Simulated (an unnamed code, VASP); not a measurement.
**Al30In10Ga10As20O51 (amorphous Al2O3 against InGaAs(110), +6 O) in two plane-wave programs**

Aim: how closely do two programs agree when they are given the same cell, functional and k mesh? Of the first pair: The structure shown is the start of the unnamed-code relaxation below; VASP solves that cell, so the two are compared at the walk's first step.

Program: the unnamed code. Level of theory: plane waves, with VASP 6.6.1 beside it; PBE. Results are calculated unless marked as measured.

## 1. Starting point

The cell holds 121 atoms: 10 In, 20 As, 10 Ga, 30 Al and 51 O. Cell: a = 11.900 Å, b = 8.415 Å, c = 19.716 Å, α = 90.0°, β = 90.0°, γ = 90.0°. It derives from InGaAs2 (5 planes of zincblende GaAs(110)). A slab of 5 planes of zincblende GaAs(110) (starting lattice constant a = 5.95 A), 11.90 x 8.41 A in plane, 50 % of Ga replaced at random by In. 81 atoms (30 Al, 51 O) packed at random between the slab and its periodic image at 3.05 g/cm^3 (a layer of 8.8 A) and pushed apart as soft spheres. Langevin MD at fixed cell with the MACE-MP-0b2 small potential (Batatia et al., arXiv:2401.00096), steps of 1.5 fs: 0.63 ps at 3000 K with the crystal held, 3000 to 550 K in 1.8 ps with the crystal held, 550 to 300 K in 0.9 ps with its inner planes held; soft walls kept the melt out of the crystal while it was held. Then all atoms and the cell's height relaxed. The structure's axis is c.

## 2. The unnamed code: relaxation, PBE

The unnamed code runs on its default PAW (the set named soft_2) files.

The two programs are compared at the cell with which this relaxation starts, whose forces are those of its first step.

input.yaml

```yaml
crystal:
  lattice:
    - [11.9, 0.0, 0.0]
    - [0.0, 8.41457, 0.0]
    - [0.0, 0.0, 19.71636]
  atoms:
    - { symbol: In, position: [0.99276, 0.01922, 0.35959] }
    - { symbol: As, position: [0.13218, 0.00884, 0.03669] }
    - { symbol: Ga, position: [0.23981, 0.75622, 0.03856] }
    - { symbol: As, position: [0.38939, 0.77165, 0.13678] }
    - { symbol: In, position: [0.25596, 0.26648, 0.04981] }
    - { symbol: As, position: [0.39218, 0.27567, 0.15735] }
    - { symbol: In, position: [0.00779, 0.01516, 0.14784] }
    - { symbol: As, position: [0.13568, 0.02014, 0.25709] }
    - { symbol: Ga, position: [0.99347, 0.52271, 0.16201] }
    - { symbol: As, position: [0.11972, 0.52553, 0.26116] }
    - { symbol: In, position: [0.26039, 0.2791, 0.26665] }
    - { symbol: As, position: [0.36485, 0.26932, 0.38602] }
    - { symbol: In, position: [0.26396, 0.76579, 0.2502] }
    - { symbol: As, position: [0.38086, 0.7813, 0.36432] }
    - { symbol: Ga, position: [0.98255, 0.52244, 0.35753] }
    - { symbol: As, position: [0.11042, 0.5307, 0.06244] }
    - { symbol: As, position: [0.07652, 0.98095, 0.47802] }
    - { symbol: In, position: [0.23494, 0.76513, 0.46539] }
    - { symbol: In, position: [0.20321, 0.22849, 0.5008] }
    - { symbol: As, position: [0.11272, 0.50015, 0.4523] }
    - { symbol: Ga, position: [0.49228, 0.03207, 0.36698] }
    - { symbol: As, position: [0.63777, 0.05121, 0.05981] }
    - { symbol: Ga, position: [0.75875, 0.80347, 0.04598] }
    - { symbol: As, position: [0.869, 0.76262, 0.15496] }
    - { symbol: Ga, position: [0.7757, 0.28161, 0.06386] }
    - { symbol: As, position: [0.88046, 0.27484, 0.16856] }
    - { symbol: Ga, position: [0.50926, 0.02466, 0.15626] }
    - { symbol: As, position: [0.62192, 0.01986, 0.26469] }
    - { symbol: Ga, position: [0.51134, 0.52501, 0.1498] }
    - { symbol: As, position: [0.62551, 0.51845, 0.25786] }
[... 85 atom lines left out ...]
    - { symbol: O, position: [0.32965, 0.63244, 0.56443] }
    - { symbol: O, position: [0.30137, 0.31165, 0.82991] }
    - { symbol: O, position: [0.99738, 0.54131, 0.50651] }
    - { symbol: O, position: [0.91322, 0.04771, 0.77253] }
    - { symbol: O, position: [0.17097, 0.52511, 0.68743] }
    - { symbol: O, position: [0.74131, 0.07426, 0.90912] }
kpoints:
  mp_grid: { grid: [1, 1, 1] }
hamiltonian:
  xc: pbe
scf:
  occupations: { method: fermi_dirac, width: 0.025 }
output:
  forces: true
relax:
  f_tol: 0.08
  max_steps: 90
  cell: { fix: [a, b, alpha, beta, gamma] }
```

The run is started by

```sh
> dft run input.yaml --threads 8 --pin off --max-ram 15872MiB --backend cpu --events-out ev --progress --plain --runs-dir out
```

Numbers of over 12 decimals in the logs are rounded to 6 here.

What it wrote:

```text
Engine: dft, aarch64-unknown-linux-gnu
Pseudopotentials: kind: paw
Pseudopotential: In, paw, valence charge 13, recommended cutoff 420 eV (normal), In.paw
Pseudopotential: As, paw, valence charge 15, recommended cutoff 420 eV (normal), As.paw
Pseudopotential: Ga, paw, valence charge 13, recommended cutoff 420 eV (normal), Ga.paw
Pseudopotential: Al, paw, valence charge 3, recommended cutoff 420 eV (normal), Al.paw
Pseudopotential: O, paw, valence charge 6, recommended cutoff 420 eV (normal), O.paw
Functional definition: PBE
  parameter kappa = 0.804
  parameter beta = 0.066725
  exchange = pbe_x(kappa = kappa, mu = beta*pi^2/3)
  correlation = pbe_c(beta = beta)
Crystal: 121 atoms, lattice volume = 1974.266 Å³
Basis set: ecut = 420 eV, 38571 PW (Γ), exchange–correlation on 160×120×270 points (8 copies of the dense FFT grid, shifted against one another)
Bands: 599, of which v1, the nominal top of the filled ones, is band 478 counted from 1 (477 counted from 0)
Symmetry: 1 space group operations
Space group: P1 (ITA 1), of the structure as read, at distance tolerance 1.3e-4 Å
k-points: 1
Non-local potential: In, projectors of the file, l = 0: 2, l = 1: 2, l = 2: 2, l = 3: 2
Non-local potential: As, projectors of the file, l = 0: 2, l = 1: 2, l = 2: 3, l = 3: 1
Non-local potential: Ga, projectors of the file, l = 0: 2, l = 1: 2, l = 2: 3, l = 3: 1
Non-local potential: Al, projectors of the file, l = 0: 2, l = 1: 2, l = 2: 1
Non-local potential: O, projectors of the file, l = 0: 2, l = 1: 2, l = 2: 1
PAW form: soft (Blöchl's): semilocal exchange-correlation on the pseudo side does not see the compensation charge
PAW one-centre angular grid: In, 590 points (default); XC on 64 Gauss nodes
PAW one-centre angular grid: As, 590 points (default); XC on 64 Gauss nodes
PAW one-centre angular grid: Ga, 590 points (default); XC on 64 Gauss nodes
PAW one-centre angular grid: Al, 110 points (default); XC on 64 Gauss nodes
PAW one-centre angular grid: O, 110 points (default); XC on 64 Gauss nodes
Initial density: superposition of atomic densities (neutral atoms: chi_scale 0, normalization atom), corrected by the library's trained network
Initial wavefunctions: pseudopotential atomic-orbital guess
Functional: x = pbe(κ = 0.804, μ = 0.219515), c = pbe(β = 0.066725)
SCF iter   1: F=—  HF=-236087.191401 eV  |F-HF|=—  |Δ(HF+E_count)|=         —  Δρ=5.93e-3  dr2=3.48e0  ethr=1.77e-3  ⟨swp⟩=6.0  Hψ=2462  notcnv=0  defer=34
preconditioner: auto → LDOS  [insulator: Δε(μ)=0.189 eV  Ē_g=13.963 eV  σ=0.025 eV  W_gap=0.96  n_scr=472 (ndim 8)  ℏωp=23.0 eV  f_vac=0.072  D(μ)=3.66/eV (n_scr^D=4)  ε∞_Penn≈3.7  β→1.0]
SCF iter   2: F=—  HF=-236089.177780 eV  |F-HF|=—  |Δ(HF+E_count)|=    1.99e0  Δρ=2.63e-2  dr2=6.23e1  ethr=3.65e-4  ⟨swp⟩=3.0  Hψ=1083  notcnv=0  defer=112  recentre
SCF iter   3: F=—  HF=-236086.858478 eV  |F-HF|=—  |Δ(HF+E_count)|=    2.32e0  Δρ=3.47e-3  dr2=1.47e0  ethr=3.65e-4  ⟨swp⟩=3.0  Hψ=926  notcnv=0  defer=112
SCF iter   4: F=—  HF=-236086.752527 eV  |F-HF|=—  |Δ(HF+E_count)|=   1.06e-1  Δρ=4.05e-3  dr2=8.62e-1  ethr=1.54e-4  ⟨swp⟩=2.0  Hψ=724  notcnv=0  defer=114
SCF iter   5: F=—  HF=-236086.662024 eV  |F-HF|=—  |Δ(HF+E_count)|=   9.05e-2  Δρ=2.40e-3  dr2=4.65e-1  ethr=9.02e-5  ⟨swp⟩=2.0  Hψ=805  notcnv=0  defer=114
SCF iter   6: F=—  HF=-236086.592631 eV  |F-HF|=—  |Δ(HF+E_count)|=   6.94e-2  Δρ=1.74e-3  dr2=1.90e-1  ethr=4.86e-5  ⟨swp⟩=2.0  Hψ=534  notcnv=0  defer=114
SCF iter   7: F=—  HF=-236086.557927 eV  |F-HF|=—  |Δ(HF+E_count)|=   3.47e-2  Δρ=1.10e-3  dr2=5.96e-2  ethr=1.98e-5  ⟨swp⟩=2.0  Hψ=697  notcnv=0  defer=114
SCF iter   8: F=—  HF=-236086.545523 eV  |F-HF|=—  |Δ(HF+E_count)|=   1.24e-2  Δρ=4.47e-4  dr2=1.16e-2  ethr=6.23e-6  ⟨swp⟩=2.0  Hψ=817  notcnv=0  defer=114
SCF iter   9: F=—  HF=-236086.543190 eV  |F-HF|=—  |Δ(HF+E_count)|=   2.33e-3  Δρ=2.11e-4  dr2=2.14e-3  ethr=1.21e-6  ⟨swp⟩=2.0  Hψ=815  notcnv=0  defer=114
SCF iter  10: F=—  HF=-236086.543029 eV  |F-HF|=—  |Δ(HF+E_count)|=   1.61e-4  Δρ=1.44e-4  dr2=8.00e-4  ethr=2.23e-7  ⟨swp⟩=2.0  Hψ=850  notcnv=0  defer=114
SCF iter  11: F=—  HF=-236086.542916 eV  |F-HF|=—  |Δ(HF+E_count)|=   1.13e-4  Δρ=7.24e-5  dr2=2.32e-4  ethr=8.37e-8  ⟨swp⟩=2.0  Hψ=861  notcnv=0  defer=114
SCF iter  12: F=—  HF=-236086.542907 eV  |F-HF|=—  |Δ(HF+E_count)|=   8.70e-6  Δρ=3.84e-5  dr2=6.50e-5  ethr=2.42e-8  ⟨swp⟩=2.0  Hψ=850  notcnv=0  defer=114
SCF iter  13: F=—  HF=-236086.543055 eV  |F-HF|=—  |Δ(HF+E_count)|=   1.49e-4  Δρ=2.34e-5  dr2=2.49e-5  ethr=6.79e-9  ⟨swp⟩=2.0  Hψ=864  notcnv=0  defer=114
SCF iter  14: F=—  HF=-236086.543054 eV  |F-HF|=—  |Δ(HF+E_count)|=   1.55e-6  Δρ=1.39e-5  dr2=9.46e-6  ethr=2.60e-9  ⟨swp⟩=2.0  Hψ=849  notcnv=0  defer=114
SCF iter  15: F=—  HF=-236086.543053 eV  |F-HF|=—  |Δ(HF+E_count)|=   9.85e-7  Δρ=7.87e-6  dr2=2.90e-6  ethr=9.89e-10  ⟨swp⟩=2.0  Hψ=694  notcnv=0  defer=114
[...]
- { symbol: Ga, position: [0.986549, 0.518585, 0.353272] }
    - { symbol: As, position: [0.112932, 0.544821, 0.063539] }
    - { symbol: As, position: [0.056440, 0.932899, 0.481179] }
    - { symbol: In, position: [0.237433, 0.735750, 0.465163] }
    - { symbol: In, position: [0.162122, 0.193817, 0.511111] }
    - { symbol: As, position: [0.105805, 0.478379, 0.454007] }
    - { symbol: Ga, position: [0.515808, -0.00760013, 0.360647] }
    - { symbol: As, position: [0.645727, 0.091979, 0.066553] }
    - { symbol: Ga, position: [0.771255, 0.857780, 0.039389] }
    - { symbol: As, position: [0.828367, 0.706078, 0.147606] }
    - { symbol: Ga, position: [0.797699, 0.289011, 0.062352] }
    - { symbol: As, position: [0.892776, 0.248210, 0.169401] }
    - { symbol: Ga, position: [0.509503, 0.023273, 0.158654] }
    - { symbol: As, position: [0.632884, 0.00122611, 0.259254] }
    - { symbol: Ga, position: [0.514533, 0.525419, 0.158468] }
    - { symbol: As, position: [0.628434, 0.494502, 0.263025] }
    - { symbol: Ga, position: [0.750393, 0.248501, 0.265080] }
    - { symbol: As, position: [0.867905, 0.275348, 0.364217] }
    - { symbol: Ga, position: [0.741689, 0.740786, 0.262495] }
    - { symbol: As, position: [0.871263, 0.766517, 0.357422] }
    - { symbol: In, position: [0.523579, 0.533819, 0.380823] }
    - { symbol: As, position: [0.695203, 0.537653, 0.083953] }
    - { symbol: As, position: [0.513270, 0.128661, 0.465285] }
    - { symbol: In, position: [0.771059, 0.806431, 0.482088] }
    - { symbol: In, position: [0.732192, 0.253000, 0.474200] }
    - { symbol: As, position: [0.637226, 0.557236, 0.495393] }
    - { symbol: Al, position: [0.813907, 0.572663, 0.688031] }
    - { symbol: Al, position: [0.287100, 0.471694, 0.901137] }
    - { symbol: Al, position: [0.666668, 0.279167, 0.717205] }
    - { symbol: Al, position: [0.781413, 0.957031, 0.722065] }
    - { symbol: Al, position: [0.991597, 0.792692, 0.647027] }
    - { symbol: Al, position: [0.238124, 0.662094, 0.632449] }
    - { symbol: Al, position: [0.563535, 0.572057, 0.880033] }
    - { symbol: Al, position: [0.394548, 0.198303, 0.620553] }
    - { symbol: Al, position: [0.201249, 0.813554, 0.870724] }
    - { symbol: Al, position: [0.486963, 0.915737, 0.844213] }
    - { symbol: Al, position: [0.712048, 0.887907, 0.868268] }
    - { symbol: Al, position: [0.935307, 0.708463, 0.921745] }
    - { symbol: Al, position: [0.399504, 0.333557, 0.762448] }
    - { symbol: Al, position: [0.887785, 0.089249, 0.935771] }
    - { symbol: Al, position: [0.366946, 0.676818, 0.792658] }
    - { symbol: Al, position: [0.470499, 0.565622, 0.577600] }
    - { symbol: Al, position: [0.647581, 0.194946, 0.844266] }
    - { symbol: Al, position: [0.030861, 0.933640, 0.792822] }
    - { symbol: Al, position: [0.150068, 0.231316, 0.843106] }
    - { symbol: Al, position: [0.995004, 0.375766, 0.938201] }
    - { symbol: Al, position: [0.916450, 0.271039, 0.758127] }
    - { symbol: Al, position: [0.836154, 0.126348, 0.607385] }
    - { symbol: Al, position: [0.458002, 0.866780, 0.675268] }
    - { symbol: Al, position: [0.963846, 0.414677, 0.588372] }
    - { symbol: Al, position: [0.210562, 0.971988, 0.645160] }
    - { symbol: Al, position: [0.092673, 0.571640, 0.759768] }
    - { symbol: Al, position: [0.492361, 0.246448, 0.944509] }
    - { symbol: Al, position: [0.800180, 0.538053, 0.828994] }
    - { symbol: Al, position: [0.592417, 0.630495, 0.723202] }
    - { symbol: Al, position: [0.157654, 0.290863, 0.683093] }
    - { symbol: O, position: [0.908664, 0.292179, 0.668048] }
    - { symbol: O, position: [0.455156, 0.363662, 0.584770] }
    - { symbol: O, position: [0.485079, 0.053213, 0.648501] }
    - { symbol: O, position: [0.984135, 0.194354, 0.882330] }
    - { symbol: O, position: [0.651734, 0.571251, 0.808141] }
    - { symbol: O, position: [0.545227, 0.263038, 0.768447] }
    - { symbol: O, position: [0.898999, 0.514531, 0.760934] }
    - { symbol: O, position: [0.124772, 0.082589, 0.696309] }
    - { symbol: O, position: [0.155047, 0.017962, 0.832500] }
    - { symbol: O, position: [0.244952, 0.682049, 0.942962] }
    - { symbol: O, position: [0.857216, 0.292926, 0.549661] }
    - { symbol: O, position: [0.817783, 0.747512, 0.861538] }
    - { symbol: O, position: [0.100281, 0.318440, 0.597864] }
    - { symbol: O, position: [0.677376, -0.0035825, 0.794442] }
    - { symbol: O, position: [0.011994, 0.562065, 0.992975] }
    - { symbol: O, position: [0.770980, 0.025618, 0.527765] }
    - { symbol: O, position: [0.144914, 0.374505, 0.913418] }
    - { symbol: O, position: [0.214078, 0.635784, 0.810938] }
    - { symbol: O, position: [0.894079, 0.500900, 0.898425] }
    - { symbol: O, position: [0.890418, 0.942646, 0.643490] }
    - { symbol: O, position: [0.035594, 0.767011, 0.734820] }
    - { symbol: O, position: [0.920766, 0.607535, 0.627972] }
    - { symbol: O, position: [0.313914, 0.264656, 0.693285] }
    - { symbol: O, position: [0.417554, 0.565040, 0.867713] }
[...]
- { symbol: O, position: [0.076897, 0.340566, 0.770961] }
    - { symbol: O, position: [0.892414, 0.886044, 0.974568] }
    - { symbol: O, position: [0.328451, 0.642083, 0.561404] }
    - { symbol: O, position: [0.296241, 0.313986, 0.829680] }
    - { symbol: O, position: [1.005127, 0.539808, 0.514129] }
    - { symbol: O, position: [0.907931, 0.045301, 0.770583] }
    - { symbol: O, position: [0.169877, 0.521522, 0.684267] }
    - { symbol: O, position: [0.744658, 0.076732, 0.909128] }
```

It took 4 min on 8 threads of Arm Neoverse V2, shared host; peak memory 3.3 GiB.

Reading the cycles: dr2 is the Hartree energy of the density residual (eV), the measure of convergence; HF is the Harris–Foulkes estimate of the energy, which meets the free energy F at convergence.

## 3. VASP: single point, PBE, start cell, pair 1

The same cell, functional, mesh and smearing now go to VASP, with its own data sets.

Lines of VASP's logs that name or quote its potential files are left out.

INCAR

```
SYSTEM = Al30In10Ga10As20O51
PREC = Accurate
ENCUT = 520
EDIFF = 1E-06
NELM = 120
ISMEAR = -1
SIGMA = 0.025
LREAL = Auto
ALGO = Normal
GGA = PE
NBANDS = 464
LORBIT = 11
LWAVE = .FALSE.
LCHARG = .FALSE.
ISIF = 2
LASPH = .TRUE.
GGA_COMPAT = .FALSE.
EFERMI = MIDGAP
NCORE = 4
```

POSCAR

```
Al30In10Ga10As20O51
1.0
   11.9000000000      0.0000000000      0.0000000000
    0.0000000000      8.4145700000      0.0000000000
    0.0000000000      0.0000000000     19.7163600000
In As Ga Al O
10 20 10 30 51
Direct
    0.9927563025      0.0192166682      0.3595897011
    0.2559579832      0.2664782633      0.0498114256
    0.0077899160      0.0151641736      0.1478416909
    0.2603865546      0.2790992291      0.2666516538
    0.2639579832      0.7657907653      0.2501983125
    0.2349411765      0.7651252530      0.4653901633
    0.2032100840      0.2284846403      0.5008023793
    0.5059915966      0.5211793354      0.3744200248
    0.7376890756      0.8320567777      0.4741493866
    0.7422184874      0.2541187488      0.4775425078
    0.1321764706      0.0088418065      0.0366903424
    0.3893865546      0.7716496505      0.1367798113
    0.3921764706      0.2756647101      0.1573515598
    0.1356806723      0.0201436318      0.2570910655
    0.1197226891      0.5255289337      0.2611587534
    0.3648487395      0.2693185748      0.3860195290
    0.3808571429      0.7812995792      0.3643218119
    0.1104201681      0.5306985384      0.0624405316
    0.0765210084      0.9809532751      0.4780192693
    0.1127226891      0.5001443924      0.4522995117
    0.6377731092      0.0512087962      0.0598081999
    0.8690000000      0.7626176976      0.1549576088
    0.8804621849      0.2748447039      0.1685605254
    0.6219159664      0.0198584123      0.2646888168
    0.6255126050      0.5184459812      0.2578619989
    0.8627983193      0.2793844486      0.3632414908
    0.8591764706      0.7637348076      0.3605685837
    0.6557899160      0.5219993416      0.0558419505
    0.5707058824      0.0434365630      0.4791807413
    0.6317815126      0.5467659072      0.4873921961
[... 85 atom lines left out ...]
    0.3296470588      0.6324387342      0.5644297426
    0.3013697479      0.3116499120      0.8299097805
    0.9973781513      0.5413110830      0.5065083007
    0.9132184874      0.0477148565      0.7725310351
    0.1709663866      0.5251129885      0.6874291198
    0.7413109244      0.0742640444      0.9091181131
```

KPOINTS

```
Automatic mesh
0
Gamma
1 1 1
0 0 0
```

Potentials, in the order of the species: In_d, As, Ga_d, Al and O (PBE family, release 64).

The run is started by

```sh
> mpirun -np 16 vasp_gam
```

What it wrote:

```text
[banner, memory and clock lines left out]
running   16 mpi-ranks, on    1 nodes
[...]
LDA part: xc-table for (Slater+PW92), standard interpolation
 POSCAR, INCAR and KPOINTS ok, starting setup
[...]
entering main loop
       N       E                     dE             d eps       ncg     rms          rms(c)
DAV:   1     0.145621358964E+05    0.14562E+05   -0.31117E+05   928   0.209E+03
DAV:   2     0.329482838642E+04   -0.11267E+05   -0.10769E+05   960   0.618E+02
DAV:   3    -0.254437787413E+03   -0.35493E+04   -0.33000E+04  1192   0.285E+02
DAV:   4    -0.802266539239E+03   -0.54783E+03   -0.53204E+03  1360   0.120E+02
[...]
DAV:  22    -0.732310304599E+03    0.38859E-05   -0.29656E-05  1304   0.133E-02    0.174E-02
DAV:  23    -0.732310302757E+03    0.18422E-05   -0.37382E-05  1048   0.113E-02    0.780E-03
DAV:  24    -0.732310303177E+03   -0.41966E-06   -0.72244E-06  1040   0.589E-03
   1 F= -.73231030E+03 E0= -.73228516E+03  d E =-.502829E-01
```

OUTCAR, selected parts (step 3):

```text
  FREE ENERGIE OF THE ION-ELECTRON SYSTEM (eV)
  ---------------------------------------------------
  free  energy   TOTEN  =      -732.3103031766 eV

  energy  without entropy=     -732.2600202757  energy(sigma->0) =     -732.28516173
```

The run ends at a pressure of -0.96 GPa, with forces up to 1.4 eV/Å.

## 4. Comparison

Known differences besides the potentials themselves: the data sets hold 956 valence electrons in the unnamed code (on its default PAW (the set named soft_2) files) and 756 in VASP; the cutoff is 420 eV in the unnamed code and 520 eV in VASP (PREC = Accurate, projectors in real space). Total energies have different zeros and are not compared.

Forces on 9 of the 121 atoms, those with the largest forces and the largest differences (eV/Å; atoms numbered as in POSCAR):

```tsv
atom	unnamed code x, y, z	VASP x, y, z
As20	-0.589, 0.423, -0.100	-0.406, 0.382, -0.243
As29	-1.054, 0.512, -0.081	-1.046, 0.513, -0.062
Ga35	0.464, 0.237, -0.854	0.434, 0.225, -0.830
Al52	-0.074, 0.194, -1.019	-0.057, 0.197, -1.000
Al60	-0.322, -0.397, -1.126	-0.326, -0.382, -1.114
Al64	-0.055, -0.199, 1.107	-0.067, -0.186, 1.112
O85	0.826, -0.309, 1.157	0.777, -0.291, 1.097
O102	-0.026, -0.312, 1.129	-0.039, -0.245, 0.969
O118	0.573, -0.088, -0.142	0.408, -0.048, -0.009
```

The forces differ by 27 meV/Å r.m.s., which is 9.8 % of the r.m.s. force of 0.276 eV/Å (both taken over all components).

## 5. The unnamed code: relaxation, PBE

This run makes the geometry at which the two programs are then compared. The cell compared in this pair holds 1990.26 Å³, against 1974.27 Å³ for the pair before.

The structure compared here is the end of the unnamed-code relaxation.

This is the run of step 2 again, met here at its other cell.

[end of part 1 of 2]

[Lines on the potential files, build, host, timing and source positions are cut from VASP's logs without a mark.]

[Logs are printed without paths, hosts, clocks, repeated set-up lines and the standing remarks that a program may print on its own settings, such as how far it seeks lower states.]

[Hosts, paths, dates, database ids (printed as entryN), source tags and the programs' standing remarks are cut or masked in the printed files.]

[VASP runs that did not converge can be left out without a line of their own.]
